# A beginner's notebook: the gaps of cubic SiC with VASP

## The task

I don't really know where to begin, because this is my first convergence study and there are more settings than I can keep in my head. The system is cubic silicon carbide, with two atoms in the cell, treated in VASP 6.6.1 with the r2SCAN functional and PAW potentials. Silicon carbide is used in power devices, mostly in its hexagonal forms. Each point computes the given cell and two copies scaled in volume by 0.97 and 1.03, with nothing relaxed. I need the direct gap at Γ within 0.005 eV and the gap on the k mesh within 0.1 eV of their converged values, as cheaply as possible, because the gaps are meant for band offsets.

## Plan

I'll take the cutoff first and the k mesh after it, so that only one thing changes at a time. To judge them I'll follow the free energy per atom. It is the quantity the program minimises, so I suppose that once it stops moving the gaps will have settled too, and one column is easier to watch than three. The cubic cell looks sensible for a gap. Band offsets also need the bands of two materials lined up, which a single bulk cell can't give, so this covers only the gap part. A functional of this kind is also known to make the gap of the real material too small, however well I converge it.

## Calculations

**Step 1: Starting with the cutoff.** I raise ENCUT from 220 to 650 eV on a 4×4×4 mesh, which is small and therefore cheap. The smearing stays narrow and EDIFF tight so that neither disturbs the energies. I think the free energy will flatten somewhere, and that's where I'll put the cutoff.

Fixed here: k mesh 4×4×4; smearing (ISMEAR) Gaussian (0); SIGMA 0.05 eV; PREC Accurate; EDIFF 1e-07 eV; LREAL .FALSE.; ADDGRID .FALSE.

| ENCUT | plane waves | direct gap at Γ (eV) | gap on the k mesh (eV) | free energy per atom (eV) | iterations | CPU time |
| --- | --- | --- | --- | --- | --- | --- |
| 220 eV | 169 | 6.6504 | 1.706 | −9.6552 | 77 | 14 s |
| 340 eV | 303 | 6.7837 | 1.665 | −9.6145 | 70 | 18 s |
| 400 eV | 388 | 6.8158 | 1.679 | −9.6070 | 70 | 18 s |
| 460 eV | 477 | 6.8268 | 1.685 | −9.6044 | 67 | 19 s |
| 520 eV | 568 | 6.8276 | 1.685 | −9.6032 | 68 | 19 s |
| 650 eV | 790 | 6.8281 | 1.686 | −9.6053 | 57 | 29 s |

Held in all points: LASPH .TRUE.; NELM 100; ALGO Normal.

Program: VASP 6.6.1. Hardware: 1 MPI rank on Intel Xeon 6975P-C (Granite Rapids), shared host, where equal work scatters by about 50 % in time. Times and iterations are sums over the 3 runs of a point; sizes are those of its first run, the undistorted cell. Launched as `mpirun -np 1 vasp_std > vasp.out`.

In the order of the rows, peak memory: 0.11, 0.11, 0.12, 0.13, 0.13, 0.15 GiB; pressure: −21.0, −3.8, −1.1, −0.2, −0.1, −0.3 GPa. In all rows, irreducible k points: 8; bands: 8.

The free energy climbs from −9.6552 eV at 220 eV to −9.6032 eV at 520 eV, then drops a little at 650 eV. I had thought more plane waves could only lower it, but the program adds an estimate of the atoms' missing kinetic energy, which may explain the climb. At 400 eV it is only 0.0017 eV from the 650 eV value, closer even than at 520 eV, so I take 400 eV as my cutoff. The direct gap there is still 0.0123 eV below its last value, but I suppose a finer k mesh will tidy that up.

**Step 2: A finer mesh at 400 eV.** Now I keep 400 eV, since the energy looked settled there, and refine the mesh from 5×5×5 to 11×11×11. Smearing and EDIFF stay as they were, so that any change comes from the k points. Once the free energy stops moving, I'll have my mesh.

Held in this round: ENCUT 400 eV; smearing (ISMEAR) Gaussian (0); SIGMA 0.05 eV; PREC Accurate; EDIFF 1e-07 eV; LREAL .FALSE.; ADDGRID .FALSE.

| k mesh | plane waves | irreducible k points | direct gap at Γ (eV) | gap on the k mesh (eV) | free energy per atom (eV) | CPU time |
| --- | --- | --- | --- | --- | --- | --- |
| 5×5×5 | 384 | 10 | 6.8201 | 2.197 | −9.6513 | 19 s |
| 6×6×6 | 388 | 16 | 6.8216 | 1.714 | −9.6627 | 24 s |
| 8×8×8 | 388 | 29 | 6.8223 | 1.719 | −9.6672 | 35 s |
| 11×11×11 | 383 | 56 | 6.8224 | 1.821 | −9.6677 | 53 s |

In the order of the rows, pressure: −1.3, −1.4, −1.4, −1.4 GPa. In all rows, iterations: 69.

From 8×8×8 to 11×11×11 the free energy moves by only 0.0005 eV, so I settle on 8×8×8. The mesh gap behaves strangely: it is 2.197 eV at 5×5×5, falls to 1.714 eV at 6×6×6, and rises by 0.103 eV on the last step. That is slightly more than I'm allowed, but with the energy so calm I put it down to the gap being a jumpy quantity. The direct gap has gone up by 0.0066 eV since 4×4×4, about half of the 0.0123 eV it was short by, so I tell myself that the mesh is repairing the cutoff.

**Step 3: Loosening the stopping rule.** Each point so far took dozens of iterations, and a looser EDIFF should save some. I go from 1e-02 to 1e-07 eV at 460 eV and 6×6×6, with a little more cutoff for safety and a smaller mesh for speed. The free energy will tell me how loose is too loose.

Held in this round: ENCUT 460 eV; k mesh 6×6×6; smearing (ISMEAR) Gaussian (0); SIGMA 0.05 eV; PREC Accurate; LREAL .FALSE.; ADDGRID .FALSE.

| EDIFF | direct gap at Γ (eV) | gap on the k mesh (eV) | free energy per atom (eV) | iterations | CPU time |
| --- | --- | --- | --- | --- | --- |
| 1e-02 eV | 6.8569 | 1.754 | −9.6552 | 30 | 12 s |
| 1e-03 eV | 6.8268 | 1.716 | −9.6598 | 39 | 15 s |
| 1e-04 eV | 6.8333 | 1.722 | −9.6598 | 44 | 17 s |
| 1e-05 eV | 6.8323 | 1.720 | −9.6598 | 51 | 20 s |
| 1e-06 eV | 6.8325 | 1.720 | −9.6598 | 57 | 22 s |
| 1e-07 eV | 6.8324 | 1.720 | −9.6598 | 66 | 25 s |

By the free energy, 1e-03 eV is already enough: it is within 0.0001 eV of the tightest run, with 39 iterations in place of 66. The direct gap there is 0.0056 eV too low, a hair over my limit, but I count that as rounding because the energy hardly notices. Something else bothers me more. On this same 6×6×6 mesh the direct gap is 0.0108 eV higher at 460 eV than at 400 eV, so the finer mesh hasn't repaired the cutoff as I told myself it would. The energies differ by only 0.0029 eV, though, and I leave 400 eV as my choice.

**Step 4: Trying the precision setting.** PREC sounds important, so I try Low and Normal against the Accurate run I already have, at 460 eV and 6×6×6 so that they compare directly. I add one Normal run with LREAL on Auto and EDIFF at 1e-04 eV, hoping to collect several savings at once.

Fixed here: ENCUT 460 eV; k mesh 6×6×6; smearing (ISMEAR) Gaussian (0); SIGMA 0.05 eV; ADDGRID .FALSE.

| PREC | EDIFF | LREAL | direct gap at Γ (eV) | gap on the k mesh (eV) | free energy per atom (eV) | iterations | CPU time |
| --- | --- | --- | --- | --- | --- | --- | --- |
| Low | 1e-07 eV | .FALSE. | 6.8305 | 1.717 | −9.6594 | 67 | 14 s |
| Normal | 1e-07 eV | .FALSE. | 6.8325 | 1.720 | −9.6601 | 66 | 15 s |
| Normal | 1e-04 eV | Auto | 6.8329 | 1.721 | −9.6604 | 45 | 10 s |

In the order of the rows, pressure: −0.5, −0.4, −0.2 GPa.

None of these settings upsets the free energy: Low moves it by 0.0004 eV and Normal by −0.0003 eV. The combined run took 10 s against 25 s for the Accurate one, with 45 iterations instead of 66, but I changed three things at once and can't say what each contributed. I stop here and adopt 400 eV with 8×8×8, Accurate and 1e-07 eV, because that is where the free energy looked calm in both cutoff and mesh. I trust it well for the energy. For the gaps I'm less easy: on 6×6×6, going to 460 eV raised the direct gap by 0.0108 eV, twice what I'm allowed, and the mesh gap still rose by 0.103 eV beyond 8×8×8. I'm relying on the energy to outvote them.

## How the choice holds up

The choice is now set against results that were kept out of sight during the study: a reference run, and the rest of a grid of 53 points, of which 19 were used above.

|  | ENCUT | k mesh | EDIFF | plane waves | irreducible k points | direct gap at Γ (eV) | gap on the k mesh (eV) | free energy per atom (eV) | iterations | CPU time |
| --- | --- | --- | --- | --- | --- | --- | --- | --- | --- | --- |
| reference run | 900 eV | 13×13×13 | 1e-08 eV | 1295 | 84 | 6.8361 | 1.801 | −9.6680 | 60 | 4.1 min |
| adopted | 400 eV | 8×8×8 | 1e-07 eV | 388 | 29 | 6.8223, −0.0138 | 1.719, −0.082 | −9.6672, +0.0009 | 69 | 35 s |
| from the grid | 460 eV | 6×6×6 | 1e-04 eV | 475 | 16 | 6.8333, −0.0028 | 1.722, −0.080 | −9.6598, +0.0082 | 44 | 17 s |

Alike in these rows: smearing (ISMEAR) Gaussian (0); SIGMA 0.05 eV; PREC Accurate; LREAL .FALSE.; ADDGRID .FALSE.

Differences are taken against the reference run. The adopted point differs from it by more than the tolerance. The last row is a point that stays within the tolerance along with the tighter points around it, at 0.5 times the adopted point's time. 29 of the 53 points lie within the tolerance. The reference run took 7.1 times the adopted point's time. The grid point whose settings come closest to the reference's (it has ENCUT 650 eV, EDIFF 1e-07 eV) differs from it by −0.0017 eV and −0.002 eV. The steps of the grid that lie nearest to the reference, in the most sensitive settings (in brackets, settings that differ from the reference): ENCUT from 650 eV to 900 eV (at k mesh 11×11×11, EDIFF 1e-07 eV): +0.0017 eV and +0.002 eV; k mesh from 11×11×11 to 13×13×13 (at ENCUT 650 eV, EDIFF 1e-07 eV): ±0.0000 eV and −0.029 eV. A further 1 point that were run is left out of the grid: settings that had no effect, changed the model, met a known fault of the program or were cut off by the clock. All points used took 6.6 min of CPU time.

## Last entry

My mesh gap is 0.082 eV below the reference's, within the 0.1 eV I'm allowed, but the reference's value is itself doubtful. Even meshes from 6×6×6 gave about 1.72 eV, while the odd ones come down from above, and a mesh can only miss the band edge, so I think 13×13×13 still misses it. I had called that jumpiness.

The direct gap is a plain failure: mine is 0.0138 eV too low, nearly three times the tolerance, though my free energy agrees to 0.0009 eV. I watched the wrong column. The cutoff was to blame, and no finer mesh mended it. I had even run a better point, 460 eV with 6×6×6 and 1e-04 eV, only 0.0028 eV off at half the time. Its energy lies further from the reference than mine does, so the column I watched would never have led me to it.

## Review

You reported your doubts honestly, and they were right. The main mistake came in the plan: the free energy was asked to speak for the gaps. It responds only to second order to errors in the density, while band energies respond to first order, so it can look calm too early. Step 3 showed this: at 1e-03 eV the energy had settled and the direct gap hadn't. In the cutoff it misled you differently: its closeness at 400 eV was luck on a curve that rises and then falls, with the direct gap still 0.0123 eV short.

A finer mesh can't repair a cutoff; the two errors merely had the same sign. Nor is 0.0056 eV rounding when the limit is 0.005 eV. PREC Low fails too, with a direct gap 0.0056 eV below the reference, though the energy hardly noticed. The saving of your combined run can be partly divided after all: Normal alone kept 66 iterations and took 15 s, and the looser EDIFF explains the drop to 45 iterations and 10 s, which leaves no visible gain for LREAL.

The two gaps should have come first, each against its own tolerance, with even and odd meshes kept apart. The mesh gap isn't jumpy: the conduction band is lowest at X, which only even meshes containing Γ include.

I'm now looking at 460 eV on 5×5×5, 8×8×8, 11×11×11 and 13×13×13. I expect 8×8×8 to stay near 1.72 eV, the odd meshes to lie above it, and the direct gap to settle near 6.83 eV.

Other settings: ENCUT 460 eV; smearing (ISMEAR) Gaussian (0); SIGMA 0.05 eV; PREC Accurate; EDIFF 1e-07 eV; LREAL .FALSE.; ADDGRID .FALSE.

| k mesh | plane waves | irreducible k points | direct gap at Γ (eV) | gap on the k mesh (eV) | free energy per atom (eV) | CPU time |
| --- | --- | --- | --- | --- | --- | --- |
| 5×5×5 | 483 | 10 | 6.8310 | 2.202 | −9.6483 | 20 s |
| 8×8×8 | 479 | 29 | 6.8331 | 1.724 | −9.6642 | 34 s |
| 11×11×11 | 483 | 56 | 6.8332 | 1.827 | −9.6647 | 54 s |
| 13×13×13 | 483 | 84 | 6.8332 | 1.798 | −9.6647 | 76 s |

In all rows, iterations: 66.

The reference's mesh gap of 1.801 eV shouldn't be the yardstick: its odd mesh misses X. As expected, 8×8×8 gives 1.724 eV, within 0.004 eV of 6×6×6, while the odd meshes lie above it and come down as they get finer. That 13×13×13 matches the reference only means that both miss the same point.

At this cutoff the direct gap settles with the mesh at 6.8332 eV. Going from 400 to 460 eV raises it by about 0.011 eV on every mesh compared, so the cutoff error was never the mesh's to repair.

Use 460 eV, 6×6×6, Accurate and EDIFF 1e-04 eV, with LREAL .FALSE. The direct gap is then 0.0028 eV below the reference, at half the time of your choice. A tight EDIFF leaves it 0.0037 eV low, so part of that closeness is luck, and the gap still rose by 0.0017 eV from 650 to 900 eV, so the margin is thin. PREC Normal is a fair option too: it left the direct gap within 0.0001 eV, and its coarser grids should save time, though busy hosts blur how much.

The lesson is to converge the quantity you need, and to ask which k points it lives on.
